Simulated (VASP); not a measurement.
# LuIO in VASP: electric field gradients with PBEsol

Aim: the electric field gradients of LuIO with PBEsol.

Program: VASP 6.6.1. These are calculated values, not measurements. Logs are shortened: lines on timing, memory, paths and dates and some standing lists are left out, and cuts for length are marked.

### Step 1. The cell of the first run

The cell holds a slab with vacuum, 6 atoms: a = 3.792 Å, b = 3.792 Å, c = 20.896 Å, α = 90.00°, β = 90.00°, γ = 90.00°.

### Step 2. Electric field gradients, PBEsol

File INCAR:

```
SYSTEM = LuIO
PREC = Accurate
ENCUT = 520
EDIFF = 1E-8
ISMEAR = -1
SIGMA = 0.02
LREAL = .False.
LASPH = .True.
NELM = 80
ALGO = Normal
ISIF = 2
LWAVE = .False.
LCHARG = .False.
GGA = PS
LEFG = .True.
NBANDS = 47
```

File KPOINTS:

```
Automatic mesh
0
Gamma
  8 8 1
  0 0 0
```

File POSCAR:

```
LuIO
1.0
    3.7919035209      0.0000000000      0.0000000000
    0.0000000000      3.7919035209      0.0000000000
    0.0000000000      0.0000000000     20.8960299600
I Lu O
2 2 2
Direct
    0.0000000000      0.5000000000      0.6403647371
    0.5000000000      0.0000000000      0.3596352629
    0.5000000000      0.0000000000      0.5513259589
    0.0000000000      0.5000000000      0.4486740411
    0.5000000000      0.5000000000      0.5000000000
    0.0000000000      0.0000000000      0.5000000000
```

Potentials or basis: VASP PAW PBE potentials, release 64 (I, Lu, O).

Command:

```bash
cat potpaw_PBE.64/I/POTCAR potpaw_PBE.64/Lu/POTCAR potpaw_PBE.64/O/POTCAR > POTCAR
mpirun -np 1 vasp_std > vasp.out
```

OUTCAR:

```text
SYSTEM = LuIO
   PREC = Accurate
   ENCUT = 520
   EDIFF = 1E-8
   ISMEAR = -1
   LREAL = .False.
   LASPH = .True.
   NELM = 80
   ISIF = 2
   GGA = PS

 ion  position               nearest neighbor table
   1  0.000  0.500  0.640-   3 3.26   3 3.26   3 3.26   3 3.26
   2  0.500  0.000  0.360-   4 3.26   4 3.26   4 3.26   4 3.26
   3  0.500  0.000  0.551-   5 2.18   6 2.18   5 2.18   6 2.18   1 3.26   1 3.26   1 3.26   1 3.26
                             4 3.43   4 3.43   4 3.43   4 3.43
   4  0.000  0.500  0.449-   5 2.18   6 2.18   6 2.18   5 2.18   2 3.26   2 3.26   2 3.26   2 3.26
                             3 3.43   3 3.43   3 3.43   3 3.43
   5  0.500  0.500  0.500-   3 2.18   4 2.18   3 2.18   4 2.18
   6  0.000  0.000  0.500-   3 2.18   4 2.18   4 2.18   3 2.18

  LATTYP: Found a simple tetragonal cell.
 ALAT       =     3.7919035209
 C/A-ratio  =     5.5106966316

  Lattice vectors:

 A1 = (   3.7919035209,   0.0000000000,   0.0000000000)
 A2 = (   0.0000000000,   3.7919035209,   0.0000000000)
 A3 = (   0.0000000000,   0.0000000000,  20.8960299600)

Analysis of symmetry for initial positions (statically):
=====================================================================
 Subroutine PRICEL returns:
 Original cell was already a primitive cell.

 Routine SETGRP: Setting up the symmetry group for a
 simple tetragonal supercell.

 Subroutine GETGRP returns: Found 16 space group operations
 (whereof  8 operations were pure point group operations)
 out of a pool of 16 trial point group operations.

The static configuration has the point symmetry D_2d.
 The point group associated with its full space group is D_4h.

Analysis of symmetry for dynamics (positions and initial velocities):
=====================================================================
 Subroutine PRICEL returns:
 Original cell was already a primitive cell.

 Routine SETGRP: Setting up the symmetry group for a
 simple tetragonal supercell.

 Subroutine GETGRP returns: Found 16 space group operations
 (whereof  8 operations were pure point group operations)
 out of a pool of 16 trial point group operations.

The dynamic configuration has the point symmetry D_2d.
[... 149 lines left out ...]
 fundamental gap:      3.1810870198
 Fermi energy:        -1.5517026949

 k-point     1 :       0.0000    0.0000    0.0000
  band No.  band energies     occupation
      1     -56.6132      2.00000
      2     -56.5845      2.00000
      3     -27.8156      2.00000
      4     -27.3997      2.00000
      5     -27.3997      2.00000
      6     -27.3494      2.00000
[... 739 lines left out ...]
     46       3.2388      0.00000
     47       5.5710      0.00000

------------------------ aborting loop because EDIFF is reached ----------------------------------------

  FORCE on cell =-STRESS in cart. coord.  units (eV):
  Direction    XX          YY          ZZ          XY          YZ          ZX
  --------------------------------------------------------------------------------------
  -------------------------------------------------------------------------------------
  Total        1.8124774      1.8124774      0.8326902      0.0000000      0.0000000      0.0000000
  in kB        9.6650665      9.6650665      4.4403346      0.0000000      0.0000000      0.0000000
  external PRESSURE =       7.9234892 kB  Pullay stress =       0.0000000 kB

 VOLUME and BASIS-vectors are now :
 -----------------------------------------------------------------------------
  energy-cutoff  :      520.00
  volume of cell :      300.45
      direct lattice vectors                 reciprocal lattice vectors
     3.791903521  0.000000000  0.000000000     0.263719790  0.000000000  0.000000000
     0.000000000  3.791903521  0.000000000     0.000000000  0.263719790  0.000000000
     0.000000000  0.000000000 20.896029960     0.000000000  0.000000000  0.047855980

 POSITION                                       TOTAL-FORCE (eV/Angst)
 -----------------------------------------------------------------------------------
      0.00000      1.89595     13.38108         0.000000     -0.000000      0.087473
      1.89595      0.00000      7.51495        -0.000000     -0.000000     -0.087473
      1.89595      0.00000     11.52052        -0.000000     -0.000000      0.180956
      0.00000      1.89595      9.37551        -0.000000     -0.000000     -0.180956
      1.89595      1.89595     10.44801        -0.000000     -0.000000      0.000000
      0.00000      0.00000     10.44801        -0.000000      0.000000      0.000000
 -----------------------------------------------------------------------------------
    total drift:                                0.000000      0.000000      0.000000

  FREE ENERGIE OF THE ION-ELECTRON SYSTEM (eV)
  ---------------------------------------------------
  free  energy   TOTEN  =       -39.8440686859 eV

  energy  without entropy=      -39.8440686859  energy(sigma->0) =      -39.84406869

 Electric field gradients (V/A^2)
---------------------------------------------------------------------
 ion       V_xx      V_yy      V_zz      V_xy      V_xz      V_yz
---------------------------------------------------------------------
   1      30.558    30.558   -61.115    -0.000    -0.000     0.000
   2      30.558    30.558   -61.115    -0.000     0.000    -0.000
   3     -97.672   -97.672   195.344     0.000     0.000    -0.000
   4     -97.672   -97.672   195.344    -0.000     0.000     0.000
   5      -4.446    -4.446     8.893    -0.000    -0.000     0.000
   6      -4.446    -4.446     8.893     0.000    -0.000    -0.000
---------------------------------------------------------------------

 Electric field gradients after diagonalization (V/A^2)
 (convention: |V_zz| > |V_xx| > |V_yy|)
----------------------------------------------------------------------
 ion       V_xx      V_yy      V_zz     asymmetry (V_yy - V_xx)/ V_zz
----------------------------------------------------------------------
   1      30.558    30.558   -61.115       0.000
   2      30.558    30.558   -61.115       0.000
   3     -97.672   -97.672   195.344       0.000
   4     -97.672   -97.672   195.344       0.000
   5      -4.446    -4.446     8.893       0.000
   6      -4.446    -4.446     8.893       0.000
----------------------------------------------------------------------

           NMR quadrupolar parameters

 Cq : quadrupolar parameter    Cq=e*Q*V_zz/h
 eta: asymmetry parameters     (V_yy - V_xx)/ V_zz
 Q  : nuclear electric quadrupole moment in mb (millibarn)
----------------------------------------------------------------------
 ion       Cq(MHz)       eta       Q (mb)
----------------------------------------------------------------------
   1      -0.148       0.000       1.000
   2      -0.148       0.000       1.000
   3       0.472       0.000       1.000
   4       0.472       0.000       1.000
   5       0.022       0.000       1.000
   6       0.022       0.000       1.000
----------------------------------------------------------------------
```

stdout:

```text
POSCAR found type information on POSCAR I LuO
 POSCAR found :  3 types and       6 ions
 scaLAPACK will be used
 -----------------------------------------------------------------------------
|                                                                             |
|                                                                             |
|     You enforced a specific xc type in the INCAR file but a different       |
|     I HOPE YOU KNOW WHAT YOU ARE DOING!                                     |
|                                                                             |
 -----------------------------------------------------------------------------

 LDA part: xc-table for (Slater+PW92), standard interpolation
 POSCAR, INCAR and KPOINTS ok, starting setup
 FFT: planning ... GRIDC
 FFT: planning ... GRID_SOFT
 FFT: planning ... GRID
 WAVECAR not read
 entering main loop
ion   1

ion   2

ion   3

ion   4

ion   5

ion   6
```

Run time: 13 min. Hardware: 1 thread of AMD EPYC 7R43 (Zen 3), shared host; peak memory 0.42 GiB.

Results:

- Free energy: -39.8441 eV
- Largest force: 0.181 eV/Å
- Band gap on the k mesh: 3.18 eV (least direct gap 3.66 eV)
- Largest electric field gradient by atom: I -61.1; Lu +195.3; O +8.9 V/Å²

Forces on the atoms (eV/Å):
```
I    0.000  0.000  0.087
I    0.000  0.000 -0.087
Lu   0.000  0.000  0.181
Lu   0.000  0.000 -0.181
O    0.000  0.000  0.000
O    0.000  0.000  0.000
```

Electric field gradients, principal values (V/Å²):
```
atom    least   middle  greatest (by size)
 1 I   30.558   30.558             -61.115
 2 I   30.558   30.558             -61.115
3 Lu  -97.672  -97.672             195.344
4 Lu  -97.672  -97.672             195.344
 5 O   -4.446   -4.446               8.893
 6 O   -4.446   -4.446               8.893
```

Caveat: without QUAD_EFG the Cq values of the log hold for a quadrupole moment of 1 mb, not for the nuclei; the PAW data sets were made with another functional, which shifts forces and pressure a little; spin-orbit coupling is left out, which moves the levels of the heavy elements.
